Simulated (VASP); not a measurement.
# Cs2AgSbBr6 (Fm-3m) in VASP: a series of runs

Runs on Cs2AgSbBr6. Level: PBEsol. Tasks: single point.

Program: VASP 6.6.1. These are calculated values, not measurements. Logs are shortened: lines on timing, memory, paths and dates and some standing lists are left out, and cuts for length are marked.

**1. The cell of the first run**

The structure is cubic, space group Fm-3m (No. 225). The conventional cell has a = 10.856 Å, b = 10.856 Å, c = 10.856 Å, α = 90.00°, β = 90.00°, γ = 90.00°. Within 5.0 Å of Cs (site symmetry -43m) lie 12 Br at 3.84 Å and 4 Ag at 4.70 Å and 4 Sb at 4.70 Å. Within 3.5 Å of Ag (site symmetry m-3m) lie 6 Br at 2.68 Å. Within 3.6 Å of Sb (site symmetry m-3m) lie 6 Br at 2.74 Å. Within 3.5 Å of Br (site symmetry 4mm) lie 1 Ag at 2.68 Å and 1 Sb at 2.74 Å.

**2. Single point, PBEsol (31.98 Å³/atom)**

INCAR

```
SYSTEM = Cs2AgSbBr6
PREC     = Accurate       ! precision mode
ENCUT    = 520            ! plane-wave cutoff, eV
EDIFF    = 1E-6           ! SCF threshold, eV
ISMEAR   = 0              ! smearing method
SIGMA    = 0.02           ! smearing width, eV
LREAL    = .False.        ! projectors in reciprocal space
LASPH    = .True.         ! aspherical terms in the spheres
NELM     = 80             ! most SCF steps
ALGO     = Normal         ! electronic algorithm
ISIF     = 2              ! what is computed and relaxed
LWAVE    = .False.        ! write WAVECAR
LCHARG   = .False.        ! write CHGCAR
GGA      = PS             ! functional
NBANDS   = 49             ! bands
```

KPOINTS

```
Automatic mesh
0
Gamma
  4 4 4
  0 0 0
```

POSCAR

```
Cs2AgSbBr6
1.0
    0.0000000000      5.4278957086      5.4278957086
    5.4278957086      0.0000000000      5.4278957086
    5.4278957086      5.4278957086      0.0000000000
Cs Ag Sb Br
2 1 1 6
Direct
    0.7500000000      0.7500000000      0.7500000000
    0.2500000000      0.2500000000      0.2500000000
    0.5000000000      0.5000000000      0.5000000000
    0.0000000000      0.0000000000      0.0000000000
    0.7472843224      0.2527156776      0.2527156776
    0.2527156776      0.2527156776      0.7472843224
    0.2527156776      0.7472843224      0.7472843224
    0.2527156776      0.7472843224      0.2527156776
    0.7472843224      0.2527156776      0.7472843224
    0.7472843224      0.7472843224      0.2527156776
```

Potentials or basis: VASP PAW PBE potentials, release 64 (Cs_sv, Ag, Sb, Br).

Started as:

```console
cat potpaw_PBE.64/Cs_sv/POTCAR potpaw_PBE.64/Ag/POTCAR potpaw_PBE.64/Sb/POTCAR potpaw_PBE.64/Br/POTCAR > POTCAR
mpirun -np 1 vasp_std > vasp.out
```

OUTCAR:

```text
SYSTEM = Cs2AgSbBr6
   PREC = Accurate
   ENCUT = 520
   EDIFF = 1E-6
   ISMEAR = 0
   LREAL = .False.
   LASPH = .True.
   NELM = 80
   ISIF = 2
   GGA = PS

 ion  position               nearest neighbor table
   1  0.750  0.750  0.750-
   2  0.250  0.250  0.250-
   3  0.500  0.500  0.500-   5 2.68   6 2.68   7 2.68   8 2.68   9 2.68  10 2.68
   4  0.000  0.000  0.000-   5 2.74   6 2.74   7 2.74   8 2.74   9 2.74  10 2.74
   5  0.747  0.253  0.253-   3 2.68   4 2.74
   6  0.253  0.253  0.747-   3 2.68   4 2.74
   7  0.253  0.747  0.747-   3 2.68   4 2.74
   8  0.253  0.747  0.253-   3 2.68   4 2.74
   9  0.747  0.253  0.747-   3 2.68   4 2.74
  10  0.747  0.747  0.253-   3 2.68   4 2.74

  LATTYP: Found a face centered cubic cell.
 ALAT       =    10.8557914172

  Lattice vectors:

 A1 = (   0.0000000000,   5.4278957086,   5.4278957086)
 A2 = (   5.4278957086,   0.0000000000,   5.4278957086)
 A3 = (   5.4278957086,   5.4278957086,   0.0000000000)

Analysis of symmetry for initial positions (statically):
=====================================================================
 Subroutine PRICEL returns:
 Original cell was already a primitive cell.

 Routine SETGRP: Setting up the symmetry group for a
 face centered cubic supercell.

 Subroutine GETGRP returns: Found 48 space group operations
 (whereof 48 operations were pure point group operations)
 out of a pool of 48 trial point group operations.

The static configuration has the point symmetry O_h .

Analysis of symmetry for dynamics (positions and initial velocities):
=====================================================================
 Subroutine PRICEL returns:
 Original cell was already a primitive cell.

 Routine SETGRP: Setting up the symmetry group for a
 face centered cubic supercell.

 Subroutine GETGRP returns: Found 48 space group operations
 (whereof 48 operations were pure point group operations)
 out of a pool of 48 trial point group operations.

The dynamic configuration has the point symmetry O_h .

 Subroutine INISYM returns: Found 48 space group operations
 (whereof 48 operations are pure point group operations),
 and found     1 'primitive' translations

----------------------------------------------------------------------------------------

                                     Primitive cell

  volume of cell :     319.8339

  direct lattice vectors                    reciprocal lattice vectors
     0.000000000  5.427895709  5.427895709    -0.092116729  0.092116729  0.092116729
     5.427895709  0.000000000  5.427895709     0.092116729 -0.092116729  0.092116729
     5.427895709  5.427895709  0.000000000     0.092116729  0.092116729 -0.092116729

  length of vectors
     7.676203726  7.676203726  7.676203726     0.159550855  0.159550855  0.159550855

  position of ions in fractional coordinates (direct lattice)
     0.750000000  0.750000000  0.750000000
     0.250000000  0.250000000  0.250000000
     0.500000000  0.500000000  0.500000000
     0.000000000  0.000000000  0.000000000
     0.747284322  0.252715678  0.252715678
     0.252715678  0.252715678  0.747284322
     0.252715678  0.747284322  0.747284322
     0.252715678  0.747284322  0.252715678
     0.747284322  0.252715678  0.747284322
     0.747284322  0.747284322  0.252715678

  ion indices of the primitive-cell ions
   primitive index   ion index
                 1           1
                 2           2
                 3           3
                 4           4
                 5           5
                 6           6
                 7           7
                 8           8
                 9           9
                10          10

----------------------------------------------------------------------------------------

 KPOINTS: Automatic mesh

Automatic generation of k-mesh.
 Grid dimensions read from file:
 generate k-points for:    4    4    4

 Generating k-lattice:

  Cartesian coordinates                     Fractional coordinates (reciprocal lattice)
    -0.023029182  0.023029182  0.023029182     0.250000000  0.000000000  0.000000000
     0.023029182 -0.023029182  0.023029182     0.000000000  0.250000000  0.000000000
     0.023029182  0.023029182 -0.023029182     0.000000000  0.000000000  0.250000000

  Length of vectors
     0.039887714  0.039887714  0.039887714

  Shift w.r.t. Gamma in fractional coordinates (k-lattice)
     0.000000000  0.000000000  0.000000000

 Subroutine IBZKPT returns following result:
 ===========================================

 Found      8 irreducible k-points:

 Following reciprocal coordinates:
            Coordinates               Weight
  0.000000  0.000000  0.000000      1.000000
  0.250000  0.000000  0.000000      8.000000
  0.500000  0.000000  0.000000      4.000000
  0.250000  0.250000  0.000000      6.000000
  0.500000  0.250000  0.000000     24.000000
 -0.250000  0.250000  0.000000     12.000000
  0.500000  0.500000  0.000000      3.000000
[... 67 lines left out ...]

 E-fermi :   2.6796     XC(G=0):  -8.7693

 val. band max:        2.5740852681   @ k =   0.5000   0.5000   0.0000
 cond. band min:       3.0669040137   @ k =   0.5000   0.0000   0.0000
 fundamental gap:      0.4928187456
 Fermi energy:         2.6796343599

 k-point     1 :       0.0000    0.0000    0.0000
  band No.  band energies     occupation
      1     -18.6951      2.00000
      2     -18.6825      2.00000
      3     -13.1320      2.00000
      4     -12.4830      2.00000
      5     -12.4830      2.00000
      6     -12.4830      2.00000
[... 41 lines left out ...]
     48       7.0889      0.00000
     49       7.5607      0.00000

 k-point     2 :       0.2500    0.0000    0.0000
  band No.  band energies     occupation
      1     -18.6928      2.00000
      2     -18.6839      2.00000
      3     -13.0688      2.00000
      4     -12.5841      2.00000
      5     -12.4610      2.00000
      6     -12.4610      2.00000
[... 41 lines left out ...]
     48       7.4771      0.00000
     49       7.7858      0.00000

 k-point     3 :       0.5000    0.0000    0.0000
  band No.  band energies     occupation
      1     -18.6880      2.00000
      2     -18.6880      2.00000
      3     -12.9622      2.00000
      4     -12.7277      2.00000
      5     -12.4285      2.00000
      6     -12.4285      2.00000
[... 41 lines left out ...]
     48       8.1049      0.00000
     49       8.4394      0.00000

 k-point     4 :       0.2500    0.2500    0.0000
  band No.  band energies     occupation
      1     -18.6924      2.00000
      2     -18.6841      2.00000
      3     -13.0547      2.00000
      4     -12.5330      2.00000
      5     -12.4896      2.00000
      6     -12.4896      2.00000
[... 41 lines left out ...]
     48       7.6728      0.00000
     49       7.7085      0.00000

 k-point     5 :       0.5000    0.2500    0.0000
  band No.  band energies     occupation
      1     -18.6893      2.00000
      2     -18.6863      2.00000
      3     -12.9635      2.00000
      4     -12.6616      2.00000
      5     -12.4691      2.00000
      6     -12.4606      2.00000
[... 41 lines left out ...]
     48       8.0578      0.00000
     49       8.0713      0.00000

 k-point     6 :      -0.2500    0.2500    0.0000
  band No.  band energies     occupation
      1     -18.6901      2.00000
      2     -18.6859      2.00000
      3     -12.9873      2.00000
      4     -12.6583      2.00000
      5     -12.4913      2.00000
      6     -12.4287      2.00000
[... 41 lines left out ...]
     48       7.9454      0.00000
     49       8.1595      0.00000

 k-point     7 :       0.5000    0.5000    0.0000
  band No.  band energies     occupation
      1     -18.6897      2.00000
      2     -18.6856      2.00000
      3     -12.9632      2.00000
      4     -12.5279      2.00000
      5     -12.4963      2.00000
      6     -12.4963      2.00000
[... 41 lines left out ...]
     48       8.1501      0.00000
     49       8.5947      0.00000

 k-point     8 :      -0.2500    0.5000    0.2500
  band No.  band energies     occupation
      1     -18.6877      2.00000
      2     -18.6877      2.00000
      3     -12.9355      2.00000
      4     -12.6577      2.00000
      5     -12.4929      2.00000
      6     -12.4929      2.00000
[... 41 lines left out ...]
     48       8.0176      0.00000
     49       8.3211      0.00000

------------------------ aborting loop because EDIFF is reached ----------------------------------------

  FORCE on cell =-STRESS in cart. coord.  units (eV):
  Direction    XX          YY          ZZ          XY          YZ          ZX
  --------------------------------------------------------------------------------------
  -------------------------------------------------------------------------------------
  Total        4.0262533      4.0262533      4.0262533     -0.0000000     -0.0000000      0.0000000
  in kB       20.1691314     20.1691314     20.1691314     -0.0000000     -0.0000000      0.0000000
  external PRESSURE =      20.1691314 kB  Pullay stress =       0.0000000 kB

 VOLUME and BASIS-vectors are now :
 -----------------------------------------------------------------------------
  energy-cutoff  :      520.00
  volume of cell :      319.83
      direct lattice vectors                 reciprocal lattice vectors
     0.000000000  5.427895709  5.427895709    -0.092116729  0.092116729  0.092116729
     5.427895709  0.000000000  5.427895709     0.092116729 -0.092116729  0.092116729
     5.427895709  5.427895709  0.000000000     0.092116729  0.092116729 -0.092116729

 POSITION                                       TOTAL-FORCE (eV/Angst)
 -----------------------------------------------------------------------------------
      8.14184      8.14184      8.14184        -0.000000      0.000000      0.000000
      2.71395      2.71395      2.71395        -0.000000      0.000000      0.000000
      5.42790      5.42790      5.42790        -0.000000      0.000000      0.000000
      0.00000      0.00000      0.00000        -0.000000      0.000000      0.000000
      2.74343      5.42790      5.42790        -0.000562      0.000000      0.000000
      5.42790      5.42790      2.74343        -0.000000      0.000000     -0.000562
      8.11236      5.42790      5.42790         0.000562      0.000000      0.000000
      5.42790      2.74343      5.42790        -0.000000     -0.000562      0.000000
      5.42790      8.11236      5.42790        -0.000000      0.000562      0.000000
      5.42790      5.42790      8.11236        -0.000000      0.000000      0.000562
 -----------------------------------------------------------------------------------
    total drift:                                0.000000     -0.000000      0.000000

  FREE ENERGIE OF THE ION-ELECTRON SYSTEM (eV)
  ---------------------------------------------------
  free  energy   TOTEN  =       -31.5449316596 eV

  energy  without entropy=      -31.5449316596  energy(sigma->0) =      -31.54493166
```

Wall time 5.9 min (1 thread of AMD EPYC 7R13, shared host); peak memory 0.51 GiB.

Results:

```yaml
Free_energy: -31.5449 eV
Pressure: 2.0 GPa
Band_gap_on_the_k_mesh: 0.49 eV (least direct gap 1.91 eV)
```

Caveat: semilocal functionals underestimate gaps, and a narrow one can read as zero; the PAW data sets were made with another functional, which shifts forces and pressure a little; spin-orbit coupling is left out, which moves the levels of the heavy elements.

**3. Single point, PBEsol (33.00 Å³/atom)**

This run uses another cell than the first one, of 33.00 Å³/atom.

INCAR

```
ALGO = Normal
EDIFF = 1E-6
ENCUT = 520
GGA = PS
ISIF = 2
ISMEAR = 0
LASPH = True
LCHARG = False
LREAL = False
LWAVE = False
NBANDS = 49
NELM = 100
PREC = Accurate
SIGMA = 0.02
```

KPOINTS

```
k-points
0
Gamma
  4 4 4
```

POSCAR

```
Cs2AgSbBr6
1.0
    0.0000000000      5.4850356520      5.4850356520
    5.4850356520      0.0000000000      5.4850356520
    5.4850356520      5.4850356520      0.0000000000
Cs Ag Sb Br
2 1 1 6
Direct
    0.7500000000      0.7500000000      0.7500000000
    0.2500000000      0.2500000000      0.2500000000
    0.5000000000      0.5000000000      0.5000000000
    0.0000000000      0.0000000000      0.0000000000
    0.7478735514      0.2521264486      0.2521264486
    0.2521264486      0.2521264486      0.7478735514
    0.2521264486      0.7478735514      0.7478735514
    0.2521264486      0.7478735514      0.2521264486
    0.7478735514      0.2521264486      0.7478735514
    0.7478735514      0.7478735514      0.2521264486
```

Potentials or basis: VASP PAW PBE potentials, release 64 (Cs_sv, Ag, Sb, Br).

Started as:

```console
cat potpaw_PBE.64/Cs_sv/POTCAR potpaw_PBE.64/Ag/POTCAR potpaw_PBE.64/Sb/POTCAR potpaw_PBE.64/Br/POTCAR > POTCAR
mpirun -np 1 vasp_std > vasp.out
```

Wall time 6.4 min (1 thread of AMD EPYC 7R13, shared host); peak memory 0.54 GiB.

The run converged. Its results:

| Item | Value |
| --- | --- |
| Free energy | -31.6381 eV |
| Pressure | 0.9 GPa |
| Band gap on the k mesh | 0.57 eV (least direct gap 1.92 eV) |

Levels at points of the mesh, in eV from the valence-band top:
```csv
k point,band 35,band 36,band 37,band 38,band 39,band 40,band 41,band 42
"(0.00, 0.00, 0.00)",-1.70,-1.70,-1.13,-1.13,1.57,1.57,1.57,3.15
"(0.50, 0.00, 0.00)",-2.07,-1.73,-1.73,-1.53,0.57,3.17,3.17,4.47
"(0.50, 0.50, 0.00)",-2.10,-1.73,-1.13,0.00,2.11,2.11,2.49,4.14
```

Caveat: semilocal functionals underestimate gaps, and a narrow one can read as zero; the PAW data sets were made with another functional, which shifts forces and pressure a little; spin-orbit coupling is left out, which moves the levels of the heavy elements.

**4. Single point, PBEsol**

This run uses another cell than the first one, of 34.02 Å³/atom.

INCAR

```
SYSTEM = Cs2AgSbBr6
PREC = Accurate
ENCUT = 520
EDIFF = 1E-6
ISMEAR = 0
SIGMA = 0.02
LREAL = .FALSE.
LASPH = .TRUE.
NELM = 80
ALGO = Normal
ISIF = 2
LWAVE = .FALSE.
LCHARG = .FALSE.
GGA = PS
NBANDS = 49
```

KPOINTS

```
Automatic mesh
0
G
  4 4 4
  0 0 0
```

POSCAR

```
Cs2AgSbBr6
1.0
    0.0000000000      5.5410092695      5.5410092695
    5.5410092695      0.0000000000      5.5410092695
    5.5410092695      5.5410092695      0.0000000000
Cs Ag Sb Br
2 1 1 6
Direct
    0.7500000000      0.7500000000      0.7500000000
    0.2500000000      0.2500000000      0.2500000000
    0.5000000000      0.5000000000      0.5000000000
    0.0000000000      0.0000000000      0.0000000000
    0.7485422734      0.2514577266      0.2514577266
    0.2514577266      0.2514577266      0.7485422734
    0.2514577266      0.7485422734      0.7485422734
    0.2514577266      0.7485422734      0.2514577266
    0.7485422734      0.2514577266      0.7485422734
    0.7485422734      0.7485422734      0.2514577266
```

Started as:

```console
cat potpaw_PBE.64/Cs_sv/POTCAR potpaw_PBE.64/Ag/POTCAR potpaw_PBE.64/Sb/POTCAR potpaw_PBE.64/Br/POTCAR > POTCAR
mpirun -np 1 vasp_std > vasp.out
```

Wall time 4.6 min (1 thread of AMD EPYC 7R13, shared host); peak memory 0.54 GiB.

It converged, with:

```yaml
Free_energy: -31.6671 eV
Pressure: 0.0 GPa
Largest_force: 0.003 eV/Å
Band_gap_on_the_k_mesh: 0.63 eV (least direct gap 1.93 eV)
```

Forces in eV/Å, atoms in the order of the input:
```
Cs   0.000  0.000  0.000
Cs   0.000  0.000  0.000
Ag   0.000  0.000  0.000
Sb   0.000  0.000  0.000
Br  -0.003  0.000  0.000
Br   0.000  0.000 -0.003
Br   0.003  0.000  0.000
Br   0.000 -0.003  0.000
Br   0.000  0.003  0.000
Br   0.000  0.000  0.003
```

Levels at points of the mesh, in eV from the valence-band top:
| k point | band 35 | band 36 | band 37 | band 38 | band 39 | band 40 | band 41 | band 42 |
| --- | --- | --- | --- | --- | --- | --- | --- | --- |
| (0.00, 0.00, 0.00) | -1.57 | -1.57 | -1.06 | -1.06 | 1.65 | 1.65 | 1.65 | 3.23 |
| (0.50, 0.00, 0.00) | -1.92 | -1.62 | -1.62 | -1.43 | 0.63 | 3.15 | 3.15 | 4.54 |
| (0.50, 0.50, 0.00) | -1.96 | -1.59 | -1.07 | 0.00 | 2.16 | 2.16 | 2.52 | 4.06 |

Caveat: semilocal functionals underestimate gaps, and a narrow one can read as zero; the PAW data sets were made with another functional, which shifts forces and pressure a little; spin-orbit coupling is left out, which moves the levels of the heavy elements. A k mesh can miss the band edges.

**5. Single point, PBEsol**

This run uses another cell than the first one, of 34.02 Å³/atom.

INCAR

```
PREC = Accurate
ENCUT = 520
EDIFF = 1E-6
ISMEAR = 0
SIGMA = 0.02
LREAL = False
LASPH = True
NELM = 100
ALGO = Normal
ISIF = 2
LWAVE = False
LCHARG = False
GGA = PS
NBANDS = 49
```

KPOINTS

```
Automatic mesh
0
Gamma
  4 4 4
```

POSCAR is that of step 4.

Started as:

```console
cat potpaw_PBE.64/Cs_sv/POTCAR potpaw_PBE.64/Ag/POTCAR potpaw_PBE.64/Sb/POTCAR potpaw_PBE.64/Br/POTCAR > POTCAR
mpirun -np 1 vasp_std > vasp.out
```

It took 4.3 min on 1 thread of AMD EPYC 7R13, shared host; peak memory 0.54 GiB.

It converged, with:

| Item | Value |
| --- | --- |
| Free energy | -31.6671 eV |
| Pressure | 0.0 GPa |
| Largest force | 0.003 eV/Å |
| Band gap on the k mesh | 0.63 eV (least direct gap 1.93 eV) |

Forces in eV/Å, atoms in the order of the input:
```
Cs   0.000  0.000  0.000
Cs   0.000  0.000  0.000
Ag   0.000  0.000  0.000
Sb   0.000  0.000  0.000
Br  -0.003  0.000  0.000
Br   0.000  0.000 -0.003
Br   0.003  0.000  0.000
Br   0.000 -0.003  0.000
Br   0.000  0.003  0.000
Br   0.000  0.000  0.003
```

Levels at points of the mesh, in eV from the valence-band top:
```tsv
k point	band 34	band 35	band 36	band 37	band 38	band 39	band 40	band 41	band 42	band 43
(0.00, 0.00, 0.00)	-1.57	-1.57	-1.57	-1.06	-1.06	1.65	1.65	1.65	3.23	4.01
(0.50, 0.00, 0.00)	-1.92	-1.92	-1.62	-1.62	-1.43	0.63	3.15	3.15	4.54	4.67
(0.50, 0.50, 0.00)	-1.96	-1.96	-1.59	-1.07	0.00	2.16	2.16	2.52	4.06	4.89
```

Caveat: semilocal functionals underestimate gaps, and a narrow one can read as zero; the PAW data sets were made with another functional, which shifts forces and pressure a little; spin-orbit coupling is left out, which moves the levels of the heavy elements.

**6. Summary**

```csv
cell,gap on the mesh (eV),pressure (GPa)
"a = 7.676 Å, angles 60.0°, 10 atoms, atomic positions A",0.49,2.0
"a = 7.757 Å, angles 60.0°, 10 atoms, atomic positions B",0.57,0.9
"a = 7.836 Å, angles 60.0°, 10 atoms, atomic positions C",0.63,0.0
```

Alike in all rows: task single point; level PBEsol; potentials or basis VASP PAW PBE potentials, release 64 (Cs_sv, Ag, Sb, Br); no spin polarisation; k mesh 4 × 4 × 4; cutoff (eV) 520; smearing gaussian 0.02 eV.

Caveats: semilocal functionals underestimate gaps, and a narrow one can read as zero; the PAW data sets were made with another functional, which shifts forces and pressure a little; spin-orbit coupling is left out, which moves the levels of the heavy elements.

Total energies depend on the potentials used, so only differences within one code and one set of settings carry meaning.
